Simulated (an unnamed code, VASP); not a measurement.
# Cross-check of ZnSe (Stilleite) between VASP and the unnamed code, part 2 of 2

One calculation is typed for both programs; each brings its own data sets. How far apart do they land? The cell is taken from a series of runs on this material, whose earlier steps may have relaxed, scaled, displaced or heated it; both programs get it as it stands.

VASP 6.6.1 and the unnamed code.

So far: Set-up; VASP: zone-centre phonons, LDA.

## (3) the unnamed code: zone-centre phonons, LDA

Level of this step: the unnamed code beside VASP: Kohn-Sham DFT, plane waves, LDA (unnamed code).

The unnamed code runs on its PAW soft_1 files.

The same cell, functional (in two slightly different forms) and mesh now go to the unnamed code, which takes its cutoff from its data sets.

input.yaml reads:

```yaml
crystal:
  lattice:
    - [0.0942693664, 2.7944345291, 2.7944345291]
    - [2.7944345291, 0.0942693664, 2.7944345291]
    - [2.7944345291, 2.7944345291, 0.0942693664]
  atoms:
    - { symbol: Zn, position: [-0.0032363115, -0.0032363115, -0.0032363115] }
    - { symbol: Se, position: [0.7532363115, 0.7532363115, 0.7532363115] }
kpoints:
  mp_grid: { grid: [12, 12, 12] }
hamiltonian:
  xc: lda
  pseudopotentials: { kind: paw, paw: { folder: soft_1 }, xc_functional: pbe }
scf:
  occupations: { method: fixed }
output:
  eigenvalues: true
phonons:
  method: dfpt
  dielectric: true
  rigid_motions: translations
```

Command:

```sh
$ dft run input.yaml --threads 4 --pin off --max-ram 10240MiB --backend cpu --events-out ev --progress --plain --runs-dir out
```

Numbers of over 12 decimals in the logs are rounded to 6 here.

The log of the run:

```text
Engine: dft, aarch64-unknown-linux-gnu
Pseudopotentials: kind: paw
Pseudopotential: Zn, paw, valence charge 12, recommended cutoff 420 eV (normal), soft_1/Zn.paw
Pseudopotential: Se, paw, valence charge 16, recommended cutoff 420 eV (normal), soft_1/Se.paw
Functional definition: SPW92
  exchange = slater_x
  correlation = pw_c
Crystal: 2 atoms, lattice volume = 41.435 Å³
Basis set: ecut = 420 eV, 827 PW (Γ), exchange–correlation on 54×54×54 points (8 copies of the dense FFT grid, shifted against one another)
Bands: 18, of which v1, the nominal top of the filled ones, is band 14 counted from 1 (13 counted from 0)
Symmetry: 6 space group operations
k-points: 476 of 1728 (irreducible under 2 space group operations, time reversal used)
Non-local potential: Zn, projectors of the file, l = 0: 2, l = 1: 2, l = 2: 3, l = 3: 1
Non-local potential: Se, projectors of the file, l = 0: 2, l = 1: 2, l = 2: 3, l = 3: 1
PAW form: soft (Blöchl's): semilocal exchange-correlation on the pseudo side does not see the compensation charge
PAW frozen core: Zn, regenerated for the run's functional, and the local potential with it (the file was generated under x = pbe(κ = 0.804, μ = 0.219515), c = pbe(β = 0.066725))
PAW frozen core: Se, regenerated for the run's functional, and the local potential with it (the file was generated under x = pbe(κ = 0.804, μ = 0.219515), c = pbe(β = 0.066725))
PAW one-centre angular grid: Zn, 590 points (default); XC on 64 Gauss nodes
PAW one-centre angular grid: Se, 590 points (default); XC on 64 Gauss nodes
Initial density: superposition of atomic densities (chi_scale 0.1, normalization cell, long waves kept (reshape's long-wave potential 0.00 eV rms))
Initial wavefunctions: pseudopotential atomic-orbital guess
Functional: x = slater, c = lda
SCF iter   1: F=—  HF=-8631.160105 eV  |F-HF|=—  |Δ(HF+E_count)|=         —  Δρ=6.01e-2  dr2=9.53e-1  ethr=3.10e-3  ⟨swp⟩=4.3  Hψ=41051  notcnv=0  defer=786
preconditioner: auto → none  [insulator: Δε(μ)=1.255 eV  Ē_g=13.216 eV  n_scr=14 (ndim 8)  ℏωp=24.5 eV  f_vac=0.027  ε∞_Penn≈4.4]
SCF iter   2: F=—  HF=-8630.915179 eV  |F-HF|=—  |Δ(HF+E_count)|=   2.45e-1  Δρ=2.74e-2  dr2=1.86e-1  ethr=3.10e-3  ⟨swp⟩=3.0  Hψ=18879  notcnv=0  defer=880
SCF iter   3: F=—  HF=-8630.833105 eV  |F-HF|=—  |Δ(HF+E_count)|=   8.21e-2  Δρ=1.20e-2  dr2=3.15e-2  ethr=6.65e-4  ⟨swp⟩=2.0  Hψ=17055  notcnv=0  defer=915
SCF iter   4: F=—  HF=-8630.824764 eV  |F-HF|=—  |Δ(HF+E_count)|=   8.34e-3  Δρ=2.73e-3  dr2=1.67e-3  ethr=1.12e-4  ⟨swp⟩=2.6  Hψ=15494  notcnv=0  defer=940
SCF iter   5: F=—  HF=-8630.825094 eV  |F-HF|=—  |Δ(HF+E_count)|=   3.30e-4  Δρ=9.59e-4  dr2=2.75e-4  ethr=5.96e-6  ⟨swp⟩=2.2  Hψ=15885  notcnv=0  defer=949
SCF iter   6: F=—  HF=-8630.825128 eV  |F-HF|=—  |Δ(HF+E_count)|=   3.38e-5  Δρ=5.77e-5  dr2=1.02e-6  ethr=9.84e-7  ⟨swp⟩=2.0  Hψ=16187  notcnv=0  defer=944
SCF iter   7: F=—  HF=-8630.825127 eV  |F-HF|=—  |Δ(HF+E_count)|=   8.79e-7  Δρ=1.55e-5  dr2=1.25e-7  ethr=3.65e-9  ⟨swp⟩=2.0  Hψ=15232  notcnv=0  defer=92
SCF iter   8: F=—  HF=-8630.825127 eV  |F-HF|=—  |Δ(HF+E_count)|=   5.12e-8  Δρ=7.22e-6  dr2=1.09e-8  ethr=4.45e-10  ⟨swp⟩=2.0  Hψ=12411  notcnv=0  defer=84
SCF iter   9: F=—  HF=-8630.825127 eV  |F-HF|=—  |Δ(HF+E_count)|=   1.84e-9  Δρ=2.44e-6  dr2=1.31e-9  ethr=3.88e-11  ⟨swp⟩=3.0  Hψ=16051  notcnv=0  defer=82
SCF iter  10: F=-8630.825127 eV  HF=-8630.825127 eV  |F-HF|=1.64e-11  |Δ(HF+E_count)|=  2.80e-10  Δρ=2.56e-7  dr2=1.37e-11  ethr=1.00e-12  ⟨swp⟩=7.4  Hψ=59395  notcnv=0
SCF 1 converged in 10 iterations: F = -8630.825127 eV  dr2 = 1.37e-11
  greatest PAW one-centre occupation: 1.000 electrons in one spin orbital (limit 2), on the Se atom at site 1 (counted from 0), in its partial waves of l = 2
NSCF: frozen V_eff on 5 k-points
DFPT response loops at Γ: preconditioner auto → none (the input reference at scf.mixing.eps_inf says where Resta's filter doesn't serve); β = 0.50; Broyden in place of MSR1
── the response to a field inside a basis, on 14×14×14 k-points: an SCF that follows is theirs, and a resumed run solves both again ──
Bands: 15, of which v1, the nominal top of the filled ones, is band 14 counted from 1 (13 counted from 0)
k-points: 280
Initial density: handed on by an earlier stage of this run
Initial wavefunctions: pseudopotential atomic-orbital guess (no wavefunctions were taken with the density)
Eigensolver: Dense (280 Hₖ)
SCF iter   1: F=—  HF=-8630.823807 eV  |F-HF|=—  |Δ(HF+E_count)|=         —  Δρ=1.50e-4  dr2=2.92e-6  ethr=1.00e-1
preconditioner: auto → none  [insulator: Δε(μ)=1.328 eV  Ē_g=9.864 eV  n_scr=14 (ndim 8)  ℏωp=24.5 eV  f_vac=0.078  ε∞_Penn≈7.2]
SCF iter   2: F=—  HF=-8630.823805 eV  |F-HF|=—  |Δ(HF+E_count)|=   1.55e-6  Δρ=1.65e-4  dr2=4.84e-6  ethr=1.04e-8
SCF iter   3: F=—  HF=-8630.823807 eV  |F-HF|=—  |Δ(HF+E_count)|=   1.55e-6  Δρ=1.21e-4  dr2=3.52e-6  ethr=1.04e-8
SCF iter   4: F=-8630.823805 eV  HF=-8630.823805 eV  |F-HF|=1.88e-8  |Δ(HF+E_count)|=   1.85e-6  Δρ=1.17e-5  dr2=2.89e-8  ethr=1.04e-8
SCF 1 converged in 4 iterations: F = -8630.823805 eV  dr2 = 2.89e-8
DFPT response loops at Γ: mixed as the last ones told, above
WARN: field response: ε∞ stands inside a basis, on 14×14×14 points; the force constants stand on the 12×12×12 k-mesh, whose period is 12.32 times the interband length at k = (0.0000, 0.0000, 0.0000), direct gap 1.232 eV, under 14: take them and everything formed from them as unconverged, and compare with a denser kpoints.mp_grid
SCF converged after 10 iterations
Free energy (F): -8630.825127 eV
Harris-Foulkes:  -8630.825127 eV  (|F-HF|=1.64e-11)
Internal energy: -8630.825127 eV  (E = F + TS)
E sigma→0 (E₀):  -8630.825127 eV
Fermi energy:    7.671479 eV
--- Per-component energies (eV) ---
  E_band       = -371.639463
  E_kinetic    = 261.967389
  E_local      = -4704.951023  (includes V_loc(G=0)·N_el)
  E_nonlocal   = 471.526554
  E_hartree    = 2180.112788
  E_xc         = -163.752439
  E_vxc        = -143.800729  (∫ρ·V_xc dr)
  E_paw        = -3870.971622  (= ΣΔE_a)
  E_vpaw       = -616.606664  (= ΣTr[D̂ρ^β])
  E_aug_tail   = -0.000672  (compensation charges beyond the density's cutoff)
  E_ewald      = -2808.530605
  E_core_change = 3.774503  (= ΣΔE_core)
  E_smearing   = -0.000000  (= −TS)
  E_closure    = -0.000000  (closes the sum)
  Σ components = -8630.825127   (vs F -8630.825127, Δ=0.00e0)
--- Band table (eV; the first three rows and the last of 476) ---
  k-point 0: bands = [... 10 lower, 0.9547, 7.2848, 7.6715, 7.6715, 8.9039, 12.8764, 13.4618, 13.4618]
  k-point 1: bands = [... 10 lower, 0.9542, 6.7873, 7.2704, 7.5819, 9.5164, 13.0627, 13.3541, 13.5914]
  k-point 2: bands = [... 10 lower, 0.9545, 5.5340, 7.0318, 7.3562, 10.1046, 13.3279, 13.6259, 13.8644]
  k-point 475: bands = [... 10 lower, 1.0866, 1.5009, 6.7393, 6.7393, 10.5035, 14.1388, 14.1388, 16.1582]
--- Phonons (Γ-DFPT): 2 representative perturbations + reference, on 476 of 1728 k-points (Σ response iterations 6) ---
  k mesh reduced under 2 symmetry operations, with k and −k counted as one. Each operation leaves every solved perturbation unchanged. A smaller set is not considered because the run solves the response to a homogeneous field
  ASR residual: 2.456e-4 → 0.000e0 eV/Å²; symmetrization residual: 7.971e-6 eV/Å²
  ASR residual per site (eV/Å²): 2.46e-4 2.05e-5
  Γ frequencies (cm⁻¹): 0.00 0.00 0.00 230.29 232.57 232.57
  ε∞ (high-frequency dielectric tensor):
        7.476524     0.106949     0.106949
        0.106949     7.476524     0.106949
        0.106949     0.106949     7.476524
  ε⁰ (static dielectric tensor: ions relaxed, cell fixed):
        9.740478     0.251082     0.251082
        0.251082     9.740478     0.251082
        0.251082     0.251082     9.740478
  ε⁰ − ε∞ (ionic part):
        2.263954     0.144133     0.144133
        0.144133     2.263954     0.144133
        0.144133     0.144133     2.263954
  softest optical mode at Γ: 230.29 cm⁻¹; the repairs (sum rule, projections) moved no ω² at Γ by more than (1.12 cm⁻¹)²
  Born effective charges Z* (e; rows j = field, columns β = displacement):
    site 0:
         1.91191    0.05360    0.05360
         0.05360    1.91191    0.05360
         0.05360    0.05360    1.91191
    site 1:
        -1.91191   -0.05360   -0.05360
        -0.05360   -1.91191   -0.05360
        -0.05360   -0.05360   -1.91191
  Z* charge neutrality: 6.150e-4 e pre-enforcement
  solved inside a basis spanned on kpoints, on 14×14×14 k-points transformed towards the longest dipole: ε∞ is read to err by 2.1e-2, Z* by 1.7e-2 e (field_mesh: kpoints solves on kpoints); Z* is corrected for what the basis lacks
  optical modes at Γ without the LO–TO term, one row a degenerate level:
      ω (cm⁻¹)  modes    IR ((D/Å)²/amu)
        230.29      1             2.6296
        232.57      2             4.4549
  optical modes at Γ + LO–TO along q̂ = [1.0000, 0.0000, 0.0000]:
      ω (cm⁻¹)  modes    IR ((D/Å)²/amu)
        231.11      1             2.4922
        232.57      1             2.2274
        264.52      1             2.3649
  optical modes at Γ + LO–TO along q̂ = [0.0000, 1.0000, 0.0000]:
      ω (cm⁻¹)  modes    IR ((D/Å)²/amu)
        231.11      1             2.4922
        232.57      1             2.2274
        264.52      1             2.3649
  optical modes at Γ + LO–TO along q̂ = [0.0000, 0.0000, 1.0000]:
      ω (cm⁻¹)  modes    IR ((D/Å)²/amu)
        231.11      1             2.4922
        232.57      1             2.2274
        264.52      1             2.3649
```

It took 61 s on 4 threads of Arm Neoverse V2, shared host; peak memory 1.6 GiB.

## (4) Comparison

Known differences besides the potentials themselves: fixed occupations in the unnamed code, narrow Gaussian smearing in VASP; VASP's response is taken on the typed mesh, the unnamed code refines its own for the field response alone; the data sets hold 28 valence electrons in the unnamed code (on its PAW soft_1 files) and 18 in VASP; the cutoff is 420 eV in the unnamed code and 500 eV in VASP; VASP's log shows a relativistic correction to its local exchange, the unnamed code's none. Total energies have different zeros and are not compared.

Both answers:

```
                                     quantity  unnamed  VASP  difference
                                        ε∞ xx    7.48   7.47     +0.09 %
                                        ε∞ yy    7.48   7.47     +0.09 %
                                        ε∞ zz    7.48   7.47     +0.09 %
Born charge of Zn1 (mean of the diagonal) (e)    1.91   1.91        0.00
Born charge of Se2 (mean of the diagonal) (e)   -1.91  -1.91        0.00
                        optical mode 1 (cm⁻¹)   230.3  232.4     -0.93 %
                   optical mode 2 to 3 (cm⁻¹)   232.6  234.9     -0.97 %
```

Modes are paired by rising frequency, not by their patterns, so a pair may set unlike modes beside each other; they are those without the splitting of longitudinal modes.

## (5) What came out

```
r.m.s. difference of the optical zone-centre modes, each program's sorted by frequency (zone-centre phonons, LDA) : 2.2 cm⁻¹
difference in optical mode 2 to 3 (zone-centre phonons, LDA)                                                      : -1.0 %
```

**Reading.** The r.m.s. difference of the optical zone-centre modes, each program's sorted by frequency is 2.2 cm⁻¹ (zone-centre phonons, LDA). The data sets hold unlike numbers of valence electrons (28 in the unnamed code and 18 in VASP), so part of the differences may come from the potentials. Among the rows given in per cent, the largest difference of the zone-centre phonons, LDA pair is in optical mode 2 to 3, -1.0 %. Such differences can come from data sets, numerical settings and the points named under the comparisons, not from the functional's error against experiment.

[Lines on the potential files, build, host, timing and source positions are cut from VASP's logs without a mark.]

[Logs are printed without paths, hosts, clocks, repeated set-up lines and the standing remarks that a program may print on its own settings, such as how far it seeks lower states.]

[Hosts, paths, dates, database ids (printed as entryN), source tags and the programs' standing remarks are cut or masked in the printed files.]

[VASP runs that did not converge can be left out without a line of their own.]
